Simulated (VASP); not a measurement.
# CuSiO3 with PBEsol: from relaxation to properties, part 4 of 6

What structure and properties does PBEsol give CuSiO3, and how near are they to the measured ones? The start is a computed cell from the Materials Project.

VASP 6.6.1; PBEsol, no spin polarisation; plane waves and PAW (Si, Cu, O).

Still holding for the runs below: This run has no spin polarisation, although Cu can carry a moment. Oxides and halides of Cu are often magnetic insulators, and a metal at this level, without U or exact exchange, may be an artefact.

So far. Step 5 (Bands along the symmetry lines (PBEsol)): Of the bands kept, 2 cross the Fermi level on this path. Step 6 (Density of states (PBEsol)): The finer mesh and the other smearing move the Fermi level by -0.02 eV from the 3×8×5 run, a small shift, which tests the Fermi level alone. Of the states within 0.3 eV of the Fermi level, the largest shares in the PAW spheres are Cu d 63 % and O p 23 %. The relaxed cell has a, b, c = 8.914, 2.869, 4.695 Å (conventional setting).

## Step 7: Zone-centre phonons (PBEsol)

Zone-centre modes test whether the atoms sit at a minimum within this cell. IBRION = 8 takes the force constants from linear response, which needs tightly converged orbitals.

INCAR

```
SYSTEM = CuSiO3
PREC = Accurate
ENCUT = 520
EDIFF = 1E-08
NELM = 100
ISMEAR = 1
SIGMA = 0.2
LREAL = .FALSE.
ALGO = Normal
GGA = PS
NBANDS = 43
LASPH = .TRUE.
LORBIT = 11
LWAVE = .FALSE.
LCHARG = .FALSE.
KPAR = 8
IBRION = 8
ISIF = 2
```

POSCAR

```
CuSiO3
1.0
    8.9139591707      0.0000000000      0.0000000000
    0.0000000000      2.8688644792      0.0000000000
    0.0000000000      0.0000000000      4.6954731614
Si Cu O
2 2 6
Direct
    0.7500000000      0.5000000000      0.8870391530
    0.2500000000      0.5000000000      0.1129608470
    0.5000000000      0.0000000000      0.5000000000
    0.0000000000      0.0000000000      0.5000000000
    0.5967789842      0.5000000000      0.6936744412
    0.4032210158      0.5000000000      0.3063255588
    0.9032210158      0.5000000000      0.6936744412
    0.0967789842      0.5000000000      0.3063255588
    0.2500000000      0.0000000000      0.9310257324
    0.7500000000      0.0000000000      0.0689742676
```

KPOINTS

```
Automatic mesh
0
Gamma
4 10 7
0 0 0
```

PAW data sets: Si, Cu and O (PBE family, release 64).

Command:

```sh
$ mpirun -np 8 vasp_std
```

Log:

```text
[... set-up lines as in an earlier step ...]
 entering main loop
       N       E                     dE             d eps       ncg     rms          rms(c)
DAV:   1     0.811069066207E+03    0.81107E+03   -0.30372E+04  6192   0.183E+03
DAV:   2     0.533973894689E+02   -0.75767E+03   -0.69055E+03  6852   0.469E+02
DAV:   3    -0.746769762678E+02   -0.12807E+03   -0.12423E+03  7742   0.214E+02
DAV:   4    -0.819689314544E+02   -0.72920E+01   -0.71917E+01  9400   0.537E+01
DAV:   5    -0.821395967645E+02   -0.17067E+00   -0.17003E+00  8600   0.761E+00    0.264E+01
DAV:   6    -0.735121606534E+02    0.86274E+01   -0.93767E+01  9269   0.128E+02    0.164E+01
DAV:   7    -0.693906197752E+02    0.41215E+01   -0.19006E+01  8174   0.146E+02    0.660E+00
DAV:   8    -0.696321727163E+02   -0.24155E+00   -0.43167E+00  9584   0.131E+01    0.254E+00
DAV:   9    -0.696002848414E+02    0.31888E-01   -0.18354E-01 10365   0.509E+00    0.788E-01
DAV:  10    -0.696005661455E+02   -0.28130E-03   -0.19368E-02  9112   0.130E+00    0.277E-01
DAV:  11    -0.696015887833E+02   -0.10226E-02   -0.61630E-03  9408   0.584E-01    0.142E-01
DAV:  12    -0.696013646852E+02    0.22410E-03   -0.87630E-04 10224   0.256E-01    0.669E-02
DAV:  13    -0.696014429685E+02   -0.78283E-04   -0.39216E-04  9224   0.144E-01    0.253E-02
DAV:  14    -0.696014338563E+02    0.91122E-05   -0.34245E-05  9600   0.527E-02    0.717E-03
DAV:  15    -0.696014352253E+02   -0.13690E-05   -0.99739E-06  8056   0.202E-02    0.273E-03
DAV:  16    -0.696014355745E+02   -0.34919E-06   -0.13591E-06  9792   0.749E-03    0.161E-03
DAV:  17    -0.696014355519E+02    0.22576E-07   -0.20981E-07  9376   0.352E-03    0.777E-04
DAV:  18    -0.696014355439E+02    0.80618E-08   -0.22370E-08  6104   0.252E-03
   1 F= -.69601436E+02 E0= -.69597380E+02  d E =-.121667E-01
 Linear response reoptimize wavefunctions to high precision
DAV:   1    -0.696014355469E+02   -0.29968E-08   -0.66991E-09  4632   0.971E-04
DAV:   2    -0.696014355472E+02   -0.30923E-09   -0.27938E-09  3840   0.461E-04
DAV:   3    -0.696014355473E+02   -0.73669E-10   -0.10135E-09  3776   0.264E-04
 Linear response DOF=          12
 Linear response progress:
  Degree of freedom:   1/ 12
       N       E                     dE             d eps       ncg     rms          rms(c)
RMM:   1    -0.589158555591E-01   -0.58916E-01   -0.54355E-02 22427   0.146E+00
RMM:   2    -0.337690003390E-01    0.25147E-01   -0.11047E-02 12873   0.590E-01    0.564E-01
RMM:   3    -0.135274314530E+00   -0.10151E+00   -0.37254E-02 14419   0.170E+00    0.668E+00
RMM:   4    -0.975089539455E-01    0.37765E-01   -0.40214E-02 15721   0.151E+00    0.206E+00
RMM:   5    -0.502326144025E-01    0.47276E-01   -0.38464E-03 13101   0.690E-01    0.222E+00
RMM:   6    -0.387235348369E-01    0.11509E-01   -0.15555E-03 11545   0.347E-01    0.307E-01
RMM:   7    -0.340325024383E-01    0.46910E-02   -0.28692E-04 11750   0.190E-01    0.849E-01
RMM:   8    -0.330135911879E-01    0.10189E-02   -0.87341E-05 12413   0.871E-02    0.188E-01
RMM:   9    -0.323860139910E-01    0.62758E-03   -0.51022E-05 12541   0.607E-02    0.354E-01
RMM:  10    -0.321850829315E-01    0.20093E-03   -0.48663E-05 12873   0.336E-02    0.129E-01
RMM:  11    -0.320754015580E-01    0.10968E-03   -0.23068E-05 13148   0.271E-02    0.149E-01
RMM:  12    -0.320310308588E-01    0.44371E-04   -0.21060E-05 13952   0.975E-03    0.842E-02
RMM:  13    -0.320013432904E-01    0.29688E-04   -0.14582E-05 12977   0.104E-02    0.620E-02
RMM:  14    -0.319848649642E-01    0.16478E-04   -0.92989E-06 13676   0.775E-03    0.344E-02
RMM:  15    -0.319778908020E-01    0.69742E-05   -0.49207E-06 13313   0.488E-03    0.228E-02
RMM:  16    -0.319740024327E-01    0.38884E-05   -0.50288E-06 13693   0.312E-03    0.123E-02
RMM:  17    -0.319717571647E-01    0.22453E-05   -0.37144E-06 13483   0.220E-03    0.551E-03
RMM:  18    -0.319713444122E-01    0.41275E-06   -0.29763E-06 13955   0.126E-03    0.366E-03
RMM:  19    -0.319705221298E-01    0.82228E-06   -0.29745E-06 13546   0.776E-04    0.622E-04
RMM:  20    -0.319708025507E-01   -0.28042E-06   -0.26498E-06 13977   0.481E-04    0.121E-03
RMM:  21    -0.319704361388E-01    0.36641E-06   -0.26142E-06 14590   0.279E-04    0.800E-05
RMM:  22    -0.319705464623E-01   -0.11032E-06   -0.22630E-06 14510   0.241E-04    0.410E-04
RMM:  23    -0.319703895484E-01    0.15691E-06   -0.21626E-06 15072   0.198E-04    0.361E-05
RMM:  24    -0.319704590998E-01   -0.69551E-07   -0.23036E-06 15627   0.187E-04    0.931E-05
RMM:  25    -0.319704232337E-01    0.35866E-07   -0.22854E-06 16742   0.170E-04    0.462E-06
RMM:  26    -0.319704222763E-01    0.95747E-09   -0.21927E-06 16913   0.167E-04    0.101E-05
RMM:  27    -0.319704190270E-01    0.32492E-08   -0.21731E-06 17515   0.165E-04    0.762E-06
RMM:  28    -0.319704165347E-01    0.24923E-08   -0.21784E-06 17720   0.165E-04    0.393E-06
RMM:  29    -0.319704133072E-01    0.32275E-08   -0.21213E-06 18180   0.164E-04    0.316E-06
RMM:  30    -0.319704125946E-01    0.71264E-09   -0.21301E-06 18216   0.164E-04    0.133E-06
RMM:  31    -0.319704123064E-01    0.28819E-09   -0.21168E-06 18387   0.164E-04    0.145E-06
RMM:  32    -0.319704140151E-01   -0.17087E-08   -0.21416E-06 18519   0.164E-04    0.607E-07
RMM:  33    -0.319704154954E-01   -0.14803E-08   -0.21525E-06 18699   0.164E-04    0.407E-07
RMM:  34    -0.319704178095E-01   -0.23141E-08   -0.21759E-06 18825   0.164E-04    0.457E-08
 first order change of Fermi-energy  -0.27394E-06
 force on displaced ion       1 direction 1 : -39.769   0.000  -0.002
 Linear response progress:
  Degree of freedom:   2/ 12
       N       E                     dE             d eps       ncg     rms          rms(c)
RMM:   1    -0.186564482433E-01   -0.18656E-01    0.66183E-02 22821   0.850E-01
RMM:   2    -0.179170654648E-01    0.73938E-03   -0.15799E-03 16180   0.205E-01    0.212E-01
RMM:   3    -0.177009613092E-01    0.21610E-03   -0.29530E-04 16535   0.711E-02    0.124E-01
RMM:   4    -0.177094738053E-01   -0.85125E-05   -0.30942E-04 16593   0.698E-02    0.118E-02
RMM:   5    -0.176443952141E-01    0.65079E-04   -0.18519E-05 16336   0.170E-02    0.374E-03
RMM:   6    -0.176415431698E-01    0.28520E-05   -0.75866E-07 16957   0.369E-03    0.892E-04
RMM:   7    -0.176367111430E-01    0.48320E-05   -0.82072E-08 16047   0.141E-03    0.218E-04
RMM:   8    -0.176362247153E-01    0.48643E-06   -0.52501E-08 15709   0.706E-04    0.112E-04
RMM:   9    -0.176362076882E-01    0.17027E-07   -0.45503E-08 17123   0.292E-04    0.722E-05
RMM:  10    -0.176362429224E-01   -0.35234E-07   -0.49949E-08 17993   0.167E-04    0.178E-05
RMM:  11    -0.176362578513E-01   -0.14929E-07   -0.52231E-08 18416   0.124E-04    0.544E-06
[...]
RMM:  20    -0.374006112933E+00    0.19628E-06    0.62138E-08 14939   0.611E-04    0.403E-04
RMM:  21    -0.374006123739E+00   -0.10806E-07   -0.56917E-08 15451   0.514E-04    0.416E-04
RMM:  22    -0.374006076645E+00    0.47094E-07   -0.15016E-07 16414   0.447E-04    0.501E-05
RMM:  23    -0.374006089442E+00   -0.12797E-07   -0.15387E-07 16758   0.431E-04    0.149E-04
RMM:  24    -0.374006075195E+00    0.14246E-07   -0.13330E-07 17482   0.421E-04    0.495E-05
RMM:  25    -0.374006075381E+00   -0.18540E-09   -0.12214E-07 17774   0.419E-04    0.584E-05
RMM:  26    -0.374006064343E+00    0.11038E-07   -0.67674E-08 18179   0.418E-04    0.122E-05
RMM:  27    -0.374006064927E+00   -0.58452E-09   -0.58852E-08 18524   0.417E-04    0.198E-05
 first order change of Fermi-energy  -0.92258E+00
 force on displaced ion       5 direction 3 : -15.783   0.000 -15.707
 Linear response progress:
  Degree of freedom:  10/ 12
       N       E                     dE             d eps       ncg     rms          rms(c)
RMM:   1    -0.385902468718E+00   -0.38590E+00    0.29653E-01 15927   0.249E+00
RMM:   2    -0.378955540294E+00    0.69469E-02   -0.71304E-03 13449   0.374E-01    0.167E-01
RMM:   3    -0.382943504582E+00   -0.39880E-02   -0.83432E-04 11835   0.369E-01    0.112E+00
RMM:   4    -0.381931159565E+00    0.10123E-02   -0.64071E-04 11441   0.244E-01    0.319E-01
RMM:   5    -0.382312304153E+00   -0.38114E-03   -0.70207E-04 11654   0.159E-01    0.499E-01
RMM:   6    -0.382084938003E+00    0.22737E-03   -0.16480E-04 12403   0.976E-02    0.109E-01
RMM:   7    -0.381829068700E+00    0.25587E-03   -0.42835E-05 12059   0.551E-02    0.180E-01
RMM:   8    -0.381707055292E+00    0.12201E-03   -0.20573E-05 12534   0.303E-02    0.296E-02
RMM:   9    -0.381699155037E+00    0.79003E-05   -0.79705E-06 12801   0.199E-02    0.554E-02
RMM:  10    -0.381686482998E+00    0.12672E-04   -0.31306E-06 13430   0.815E-03    0.898E-03
RMM:  11    -0.381684496378E+00    0.19866E-05   -0.62118E-07 13234   0.478E-03    0.214E-02
RMM:  12    -0.381681905930E+00    0.25904E-05   -0.86446E-07 13634   0.226E-03    0.635E-03
RMM:  13    -0.381681876629E+00    0.29302E-07   -0.62963E-07 13405   0.175E-03    0.862E-03
RMM:  14    -0.381680882398E+00    0.99423E-06   -0.60884E-07 13997   0.880E-04    0.410E-03
RMM:  15    -0.381680449505E+00    0.43289E-06   -0.54110E-07 13715   0.807E-04    0.349E-03
RMM:  16    -0.381680090510E+00    0.35899E-06   -0.52080E-07 14381   0.584E-04    0.191E-03
RMM:  17    -0.381679829415E+00    0.26110E-06   -0.47172E-07 14569   0.551E-04    0.101E-03
RMM:  18    -0.381679729352E+00    0.10006E-06   -0.42200E-07 15575   0.439E-04    0.723E-04
RMM:  19    -0.381679607174E+00    0.12218E-06   -0.42321E-07 15278   0.404E-04    0.233E-04
RMM:  20    -0.381679589486E+00    0.17688E-07   -0.39679E-07 16258   0.379E-04    0.267E-04
RMM:  21    -0.381679540891E+00    0.48595E-07   -0.39938E-07 16510   0.361E-04    0.434E-05
RMM:  22    -0.381679539388E+00    0.15033E-08   -0.39024E-07 17115   0.357E-04    0.734E-05
RMM:  23    -0.381679528109E+00    0.11278E-07   -0.39227E-07 17730   0.351E-04    0.129E-05
RMM:  24    -0.381679528546E+00   -0.43636E-09   -0.39128E-07 18030   0.350E-04    0.229E-05
RMM:  25    -0.381679525102E+00    0.34437E-08   -0.39208E-07 18451   0.349E-04    0.472E-06
RMM:  26    -0.381679525016E+00    0.86020E-10   -0.39198E-07 18782   0.349E-04    0.580E-06
RMM:  27    -0.381679524193E+00    0.82337E-09   -0.39178E-07 18973   0.349E-04    0.221E-06
RMM:  28    -0.381679524002E+00    0.19046E-09   -0.39284E-07 19082   0.348E-04    0.533E-07
RMM:  29    -0.381679524138E+00   -0.13622E-09   -0.39238E-07 19204   0.348E-04    0.134E-06
RMM:  30    -0.381679524061E+00    0.77764E-10   -0.39414E-07 19310   0.348E-04    0.146E-07
RMM:  31    -0.381679524010E+00    0.50886E-10   -0.39288E-07 19455   0.348E-04    0.575E-07
RMM:  32    -0.381679524040E+00   -0.30203E-10   -0.39368E-07 19582   0.348E-04    0.225E-07
RMM:  33    -0.381679523962E+00    0.77804E-10   -0.39258E-07 19707   0.348E-04    0.204E-07
RMM:  34    -0.381679524019E+00   -0.56538E-10   -0.39363E-07 19813   0.348E-04    0.199E-07
RMM:  35    -0.381679523806E+00    0.21269E-09   -0.39199E-07 19901   0.348E-04    0.252E-08
 first order change of Fermi-energy  -0.27830E-05
 force on displaced ion       9 direction 1 :  -6.527   0.000   0.000
 Linear response progress:
  Degree of freedom:  11/ 12
       N       E                     dE             d eps       ncg     rms          rms(c)
RMM:   1    -0.365672352812E+00   -0.36567E+00    0.48716E-01 17931   0.246E+00
RMM:   2    -0.356554128781E+00    0.91182E-02   -0.13867E-02 16293   0.524E-01    0.309E-01
RMM:   3    -0.357657253599E+00   -0.11031E-02   -0.22016E-03 15277   0.189E-01    0.160E-01
RMM:   4    -0.359930544417E+00   -0.22733E-02   -0.17075E-03 15319   0.154E-01    0.274E-02
RMM:   5    -0.359939190269E+00   -0.86459E-05   -0.96993E-05 17027   0.433E-02    0.113E-02
RMM:   6    -0.359667991077E+00    0.27120E-03   -0.15601E-05 15200   0.165E-02    0.388E-03
RMM:   7    -0.359763003325E+00   -0.95012E-04   -0.18192E-06 15589   0.615E-03    0.960E-04
RMM:   8    -0.359753336095E+00    0.96672E-05   -0.26337E-07 16379   0.221E-03    0.469E-04
RMM:   9    -0.359743080169E+00    0.10256E-04   -0.10521E-07 16769   0.113E-03    0.144E-04
RMM:  10    -0.359744778378E+00   -0.16982E-05   -0.71889E-08 17582   0.529E-04    0.632E-05
RMM:  11    -0.359746590449E+00   -0.18121E-05   -0.70283E-08 18376   0.409E-04    0.113E-05
RMM:  12    -0.359746497595E+00    0.92855E-07   -0.70620E-08 19079   0.360E-04    0.383E-06
RMM:  13    -0.359746433310E+00    0.64284E-07   -0.72907E-08 19789   0.350E-04    0.148E-06
RMM:  14    -0.359746416928E+00    0.16382E-07   -0.73568E-08 20364   0.347E-04    0.786E-07
RMM:  15    -0.359746432683E+00   -0.15755E-07   -0.73524E-08 20648   0.345E-04    0.219E-07
RMM:  16    -0.359746433018E+00   -0.33549E-09   -0.73687E-08 20660   0.344E-04    0.121E-07
 first order change of Fermi-energy  -0.89215E-04
 force on displaced ion       9 direction 2 :   0.000 -30.482   0.009
 Linear response progress:
  Degree of freedom:  12/ 12
       N       E                     dE             d eps       ncg     rms          rms(c)
RMM:   1    -0.382094169696E+00   -0.38209E+00    0.35787E-01 13426   0.262E+00
RMM:   2    -0.369398323796E+00    0.12696E-01   -0.61418E-03 10590   0.495E-01    0.275E-01
RMM:   3    -0.370594258913E+00   -0.11959E-02   -0.33414E-03 11186   0.218E-01    0.130E-01
RMM:   4    -0.371660962181E+00   -0.10667E-02   -0.48073E-04  9508   0.109E-01    0.543E-02
RMM:   5    -0.372340980191E+00   -0.68002E-03   -0.35341E-04 10302   0.967E-02    0.181E-02
RMM:   6    -0.372310737561E+00    0.30243E-04   -0.47203E-05 10196   0.395E-02    0.976E-03
RMM:   7    -0.372165347352E+00    0.14539E-03   -0.67005E-06 10147   0.213E-02    0.276E-03
RMM:   8    -0.372201797822E+00   -0.36450E-04   -0.75098E-06 11114   0.688E-03    0.128E-03
RMM:   9    -0.372201611107E+00    0.18671E-06   -0.38580E-07 11518   0.216E-03    0.656E-04
RMM:  10    -0.372203703121E+00   -0.20920E-05   -0.14312E-06 11210   0.124E-03    0.153E-04
RMM:  11    -0.372204622824E+00   -0.91970E-06   -0.12943E-06 11634   0.664E-04    0.876E-05
RMM:  12    -0.372205041429E+00   -0.41861E-06   -0.99198E-07 11449   0.500E-04    0.201E-05
RMM:  13    -0.372205074788E+00   -0.33359E-07   -0.98642E-07 12852   0.393E-04    0.847E-06
RMM:  14    -0.372205067940E+00    0.68485E-08   -0.89794E-07 12872   0.359E-04    0.271E-06
RMM:  15    -0.372205076501E+00   -0.85613E-08   -0.92542E-07 13524   0.351E-04    0.126E-06
RMM:  16    -0.372205061353E+00    0.15148E-07   -0.91953E-07 13692   0.349E-04    0.557E-07
RMM:  17    -0.372205063553E+00   -0.21999E-08   -0.93104E-07 14049   0.348E-04    0.198E-07
RMM:  18    -0.372205062006E+00    0.15470E-08   -0.94225E-07 14083   0.347E-04    0.182E-07
RMM:  19    -0.372205061277E+00    0.72850E-09   -0.93580E-07 14334   0.347E-04    0.977E-08
 first order change of Fermi-energy   0.45183E+00
 force on displaced ion       9 direction 3 :  -0.000   0.000 -17.123
 Linear response finished
```

It took 27 min on 8 MPI ranks of AMD EPYC 9R45, shared host; peak memory 11 GiB; 3.6 h of CPU time.

(Part 4 of 6 ends here.)

[Lines on the potential files, build, host, timing and source positions are cut from VASP's logs without a mark.]

[Logs are printed without paths, hosts, clocks, repeated set-up lines and the standing remarks that a program may print on its own settings, such as how far it seeks lower states.]

[Hosts, paths, dates, database ids (printed as entryN), source tags and the programs' standing remarks are cut or masked in the printed files.]

[A measured line is paired with the nearest computed mode of its activity, which favours agreement.]

[In band tables of VASP the shares of atoms and orbitals are scaled to a sum of 1 inside the atoms' spheres.]
